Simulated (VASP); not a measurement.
# TaCuN2 (R-3m) in VASP: single point with r2SCAN

Aim: the single point of TaCuN2 with r2SCAN.

Program: VASP 6.6.1. These are calculated values, not measurements. Logs are shortened: lines on timing, memory, paths and dates and some standing lists are left out, and cuts for length are marked.

### 1 The cell of the first run

Symmetry: R-3m, No. 166, trigonal system. The conventional cell has a = 3.064 Å, b = 3.064 Å, c = 17.153 Å, α = 90.00°, β = 90.00°, γ = 120.00°. Ta (site symmetry -3m) has 6 N at 2.06 Å within 2.7 Å. Within 2.4 Å of Cu (site symmetry -3m) lie 2 N at 1.80 Å. Within 2.4 Å of N (site symmetry 3m) lie 1 Cu at 1.80 Å and 3 Ta at 2.06 Å.

### 2 Single point, r2SCAN (11.62 Å³/atom)

The input, POSCAR:

```
TaCuN2
1.0
    1.5321388644      0.8845807858      5.7178073247
   -1.5321388644      0.8845807858      5.7178073247
    0.0000000000     -1.7691615715      5.7178073247
Ta Cu N
1 1 2
Direct
    0.5000000000      0.5000000000      0.5000000000
    0.0000000000      0.0000000000      0.0000000000
    0.1050763823      0.1050763823      0.1050763823
    0.8949236177      0.8949236177      0.8949236177
```

The input, INCAR.step1:

```
PREC = Accurate ; ENCUT = 520
ISMEAR = 0 ; SIGMA = 0.02
LREAL = F ; LASPH = T
NELM = 100 ; NBANDS = 24
GGA = PE ; ALGO = Normal
EDIFF = 1E-4 ; LWAVE = T
LCHARG = F
```

The input, INCAR.step2:

```
PREC = Accurate ; ENCUT = 520
EDIFF = 1E-7 ; ISMEAR = 0
SIGMA = 0.02 ; LREAL = F
LASPH = T ; NELM = 100
ALGO = Normal ; ISIF = 2
LWAVE = F ; LCHARG = F
METAGGA = R2SCAN ; LMIXTAU = T
NBANDS = 24 ; ISTART = 1
```

The input, KPOINTS:

```
Automatic mesh
0
Gamma
  12 12 12
```

Potentials or basis: VASP PAW PBE potentials, release 64 (Ta_pv, Cu, N).

Command:

```sh
cat potpaw_PBE.64/Ta_pv/POTCAR potpaw_PBE.64/Cu/POTCAR potpaw_PBE.64/N/POTCAR > POTCAR
cp INCAR.step1 INCAR
mpirun -np 1 vasp_std > vasp.out
cp INCAR.step2 INCAR
mpirun -np 1 vasp_std > vasp.out
```

OUTCAR:

```text
PREC = Accurate
   ENCUT = 520
   EDIFF = 1E-7
   ISMEAR = 0
   LREAL = F
   LASPH = T
   NELM = 100
   ISIF = 2
   METAGGA = R2SCAN
   ISTART = 1

 ion  position               nearest neighbor table
   1  0.500  0.500  0.500-   3 2.06   4 2.06   3 2.06   3 2.06   4 2.06   4 2.06
   2  0.000  0.000  0.000-   3 1.80   4 1.80
   3  0.105  0.105  0.105-   2 1.80   1 2.06   1 2.06   1 2.06
   4  0.895  0.895  0.895-   2 1.80   1 2.06   1 2.06   1 2.06

  LATTYP: Found a trigonal (rhomboedric) cell.
 ALAT       =     5.9852529829
 COS(alpha) =     0.8689426958

  Lattice vectors:

 A1 = (   1.5321388644,   0.8845807858,   5.7178073247)
 A2 = (  -1.5321388644,   0.8845807858,   5.7178073247)
 A3 = (   0.0000000000,  -1.7691615715,   5.7178073247)

Analysis of symmetry for initial positions (statically):
=====================================================================
 Subroutine PRICEL returns:
 Original cell was already a primitive cell.

 Routine SETGRP: Setting up the symmetry group for a
 trigonal (rhombohedral) supercell.

 Subroutine GETGRP returns: Found 12 space group operations
 (whereof 12 operations were pure point group operations)
 out of a pool of 12 trial point group operations.

The static configuration has the point symmetry D_3d.

Analysis of symmetry for dynamics (positions and initial velocities):
=====================================================================
 Subroutine PRICEL returns:
 Original cell was already a primitive cell.

 Routine SETGRP: Setting up the symmetry group for a
 trigonal (rhombohedral) supercell.

 Subroutine GETGRP returns: Found 12 space group operations
 (whereof 12 operations were pure point group operations)
 out of a pool of 12 trial point group operations.

The dynamic configuration has the point symmetry D_3d.

 Subroutine INISYM returns: Found 12 space group operations
 (whereof 12 operations are pure point group operations),
 and found     1 'primitive' translations

----------------------------------------------------------------------------------------

                                     Primitive cell

  volume of cell :      46.4961

  direct lattice vectors                    reciprocal lattice vectors
     1.532138864  0.884580786  5.717807325     0.326341177  0.188413166  0.058297406
    -1.532138864  0.884580786  5.717807325    -0.326341177  0.188413166  0.058297406
     0.000000000 -1.769161571  5.717807325     0.000000000 -0.376826333  0.058297406

  length of vectors
     5.985252983  5.985252983  5.985252983     0.381309156  0.381309156  0.381309156

  position of ions in fractional coordinates (direct lattice)
     0.500000000  0.500000000  0.500000000
     0.000000000  0.000000000  0.000000000
     0.105076382  0.105076382  0.105076382
     0.894923618  0.894923618  0.894923618

  ion indices of the primitive-cell ions
   primitive index   ion index
                 1           1
                 2           2
                 3           3
                 4           4

----------------------------------------------------------------------------------------

 KPOINTS: Automatic mesh

Automatic generation of k-mesh.
 Grid dimensions read from file:
 generate k-points for:   12   12   12

 Generating k-lattice:

  Cartesian coordinates                     Fractional coordinates (reciprocal lattice)
     0.027195098  0.015701097  0.004858117     0.083333333  0.000000000 -0.000000000
    -0.027195098  0.015701097  0.004858117     0.000000000  0.083333333 -0.000000000
     0.000000000 -0.031402194  0.004858117    -0.000000000 -0.000000000  0.083333333

  Length of vectors
     0.031775763  0.031775763  0.031775763

  Shift w.r.t. Gamma in fractional coordinates (k-lattice)
     0.000000000  0.000000000  0.000000000

 Subroutine IBZKPT returns following result:
 ===========================================

 Found    189 irreducible k-points:

 Following reciprocal coordinates:
            Coordinates               Weight
  0.000000  0.000000  0.000000      1.000000
  0.083333 -0.000000  0.000000      6.000000
  0.166667 -0.000000 -0.000000      6.000000
  0.250000 -0.000000  0.000000      6.000000
  0.333333 -0.000000  0.000000      6.000000
  0.416667 -0.000000  0.000000      6.000000
[... 16 lines left out ...]
  0.500000  0.166667  0.000000     12.000000
 -0.416667  0.166667  0.000000     12.000000
 [... further k-points ...]
   k-points           NKPTS =    189   k-points in BZ     NKDIM =    189   number of bands    NBANDS=     24
   number of dos      NEDOS =    301   number of ions     NIONS =      4
   total plane-waves  NPLWV = 110592
   dimension x,y,z NGX =    48 NGY =   48 NGZ =   48
   dimension x,y,z NGXF=    96 NGYF=   96 NGZF=   96
   ions per type =               1   1   2
   NGX,Y,Z   is equivalent  to a cutoff of  13.33, 13.33, 13.33 a.u.
   NGXF,Y,Z  is equivalent  to a cutoff of  26.66, 26.66, 26.66 a.u.
 SYSTEM =  unknown system
   PREC   = accura    normal or accurate (medium, high low for compatibility)
   ISTART =      1    job   : 0-new  1-cont  2-samecut
   ICHARG =      0    charge: 1-file 2-atom 10-const
   ISPIN  =      1    spin polarized calculation?
   LNONCOLLINEAR =      F non collinear calculations
   LSORBIT =      F    spin-orbit coupling
   LASPH  =      T    aspherical Exc in radial PAW
   ENCUT  =  520.0 eV  38.22 Ry    6.18 a.u.  11.13 11.13 11.13*2*pi/ulx,y,z
   NELM   =    100;   NELMIN=  2; NELMDL=  0     # of ELM steps
   EDIFF  = 0.1E-06   stopping-criterion for ELM
   LREAL  =      F    real-space projection
   EDIFFG = 0.1E-05   stopping-criterion for IOM
   NSW    =      0    number of steps for IOM
   IBRION =     -1    ionic relax: 0-MD 1-quasi-New 2-CG
   NFREE  =      0    steps in history (QN), initial steepest desc. (CG)
   ISIF   =      2    stress and relaxation
   ISYM   =      2    0-nonsym 1-usesym 2-fastsym
   POTIM  = 0.5000    time-step for ionic-motion
   TEBEG  =    0.0;   TEEND  =   0.0 temperature during run
   PSTRESS=    0.0 pullay stress
   NELECT =      32.0000    total number of electrons
   NUPDOWN=      -1.0000    fix difference up-down
   EMIN   =  10.00;   EMAX   =-10.00  energy-range for DOS
   EFERMI =   0.00;   METHOD = LEGACY
   ISMEAR =     0;   SIGMA  =   0.02  broadening in eV -4-tet -1-fermi 0-gaus
   EFERMI_NEDOS =   21; number of points for ismear=-14 and -15
   IALGO  =     38    algorithm
   IMIX   =      4    mixing-type and parameters
     AMIX     =   0.40;   BMIX     =  1.00
     AMIX_MAG =   1.60;   BMIX_MAG =  1.00
  volume/ion in A,a.u.               =      11.62        78.44
  Fermi-wavevector in a.u.,A,eV,Ry     =   1.445393  2.731397 28.424770  2.089162
  Thomas-Fermi vector in A             =   2.563580
   LORBIT       =      0    0 simple, 1 ext, 2 COOP (PROOUT), +10 PAW based schemes
   METAGGA = R2SCAN    functional components
   LHFCALC =     F    Hartree Fock is set to
   AEXX    =    0.0000 exact exchange contribution
   IVDW    =     0    specifies the selected vdW correction
   LEPSILON=     F    determine dielectric tensor
   LRPA    =     F    only Hartree local field effects (RPA)
 non-spin polarized calculation
 Gauss-broadening in eV      SIGMA  =   0.02
  energy-cutoff  :      520.00
  volume of cell :       46.50
 maximum number of plane-waves:      1270
 NGX is ok and might be reduce to    48
   NGX = 23   NGY = 23   NGZ = 23

 number of electron      31.9999996 magnetization

 Free energy of the ion-electron system (eV)
  ---------------------------------------------------
  ext. energy  EPLUGINS =         0.00000000
  ---------------------------------------------------
  free energy    TOTEN  =       -80.37826413 eV

  energy without entropy =      -80.37826413  energy(sigma->0) =      -80.37826413

 E-fermi :   5.7810     XC(G=0): -12.6467

 val. band max:        5.6370150939   @ k =   0.5000   0.5000   0.5000
 cond. band min:       6.2418727849   @ k =   0.5000  -0.0000   0.0000
 fundamental gap:      0.6048576910
 Fermi energy:         5.7809842739

 k-point     1 :       0.0000    0.0000    0.0000
  band No.  band energies     occupation
      1     -31.0065      2.00000
      2     -30.5996      2.00000
      3     -30.5996      2.00000
      4     -12.0115      2.00000
      5      -9.0553      2.00000
      6      -2.7046      2.00000
[... 16 lines left out ...]
     23      14.2739      0.00000
     24      15.8416      0.00000

 k-point     2 :       0.0833   -0.0000    0.0000
  band No.  band energies     occupation
      1     -30.9956      2.00000
      2     -30.6579      2.00000
      3     -30.6116      2.00000
      4     -11.8604      2.00000
      5      -9.1443      2.00000
      6      -2.5599      2.00000
[... 16 lines left out ...]
     23      15.2732      0.00000
     24      15.8411      0.00000

 k-point     3 :       0.1667   -0.0000   -0.0000
  band No.  band energies     occupation
      1     -30.9662      2.00000
      2     -30.8138      2.00000
      3     -30.6443      2.00000
      4     -11.4462      2.00000
      5      -9.3771      2.00000
      6      -2.1509      2.00000
[... 16 lines left out ...]
     23      15.8406      0.00000
     24      16.2946      0.00000
[... 514 lines left out ...]
 k-point    23 :       0.5000    0.1667    0.0000
  band No.  band energies     occupation
      1     -31.3104      2.00000
      2     -30.8912      2.00000
      3     -30.8388      2.00000
      4     -10.2131      2.00000
      5      -9.5849      2.00000
      6      -1.1492      2.00000
[... 16 lines left out ...]
     23      15.4384      0.00000
     24      15.8504      0.00000

 k-point    24 :      -0.4167    0.1667    0.0000
  band No.  band energies     occupation
      1     -31.3441      2.00000
      2     -30.9110      2.00000
      3     -30.8309      2.00000
      4     -10.2774      2.00000
      5      -9.4133      2.00000
      6      -1.3647      2.00000
[... 16 lines left out ...]
     23      15.2111      0.00000
     24      15.8508      0.00000

 [... further k-points ...]

------------------------ aborting loop because EDIFF is reached ----------------------------------------

  FORCE on cell =-STRESS in cart. coord.  units (eV):
  Direction    XX          YY          ZZ          XY          YZ          ZX
  --------------------------------------------------------------------------------------
  -------------------------------------------------------------------------------------
  Total        4.7604356      4.7604356      5.0593250      0.0000000      0.0000000      0.0000000
  in kB      164.0366468    164.0366468    174.3358749      0.0000000      0.0000000      0.0000000
  external PRESSURE =     167.4697228 kB  Pullay stress =       0.0000000 kB

 VOLUME and BASIS-vectors are now :
 -----------------------------------------------------------------------------
  energy-cutoff  :      520.00
  volume of cell :       46.50
      direct lattice vectors                 reciprocal lattice vectors
     1.532138864  0.884580786  5.717807325     0.326341177  0.188413166  0.058297406
    -1.532138864  0.884580786  5.717807325    -0.326341177  0.188413166  0.058297406
     0.000000000 -1.769161571  5.717807325     0.000000000 -0.376826333  0.058297406

 POSITION                                       TOTAL-FORCE (eV/Angst)
 -----------------------------------------------------------------------------------
      0.00000      0.00000      8.57671         0.000000     -0.000000      0.000000
      0.00000      0.00000      0.00000         0.000000     -0.000000     -0.000000
      0.00000      0.00000      1.80242         0.000000     -0.000000     -0.008516
      0.00000      0.00000     15.35100         0.000000      0.000000      0.008516
 -----------------------------------------------------------------------------------
    total drift:                               -0.000000     -0.000000      0.000000

  FREE ENERGIE OF THE ION-ELECTRON SYSTEM (eV)
  ---------------------------------------------------
  free  energy   TOTEN  =       -80.3782641343 eV

  energy  without entropy=      -80.3782641343  energy(sigma->0) =      -80.37826413
```

Run time: 48 min. Hardware: 1 thread of Intel Xeon Platinum 8259CL at 2.50GHz (Skylake/Cascade Lake), shared host; peak memory 0.52 GiB.

What came out:

* Free energy: -80.3783 eV
* Pressure: 16.7 GPa
* Largest force: 0.009 eV/Å
* Band gap on the k mesh: 0.60 eV (least direct gap 0.89 eV)

Forces in eV/Å, atoms in the order of the input:
```
Ta   0.000  0.000  0.000
Cu   0.000  0.000  0.000
N    0.000  0.000 -0.009
N    0.000  0.000  0.009
```

Levels at points of the mesh, in eV from the valence-band top:
```tsv
k point	band 14	band 15	band 16	band 17	band 18	band 19
(0.00, 0.00, 0.00)	-1.96	-1.20	-1.20	1.56	1.56	1.87
(0.50, 0.00, 0.00)	-1.08	-0.62	-0.29	0.60	3.85	4.09
(0.50, 0.50, 0.00)	-1.75	-1.60	-0.88	1.50	3.70	4.08
(0.50, 0.50, 0.50)	-2.14	0.00	0.00	1.50	1.50	3.55
```

Caveat: the cell stands under pressure; the PAW data sets were made with another functional, which shifts forces and pressure a little; spin-orbit coupling is left out, which moves the levels of the heavy elements. A k mesh can miss the band edges.
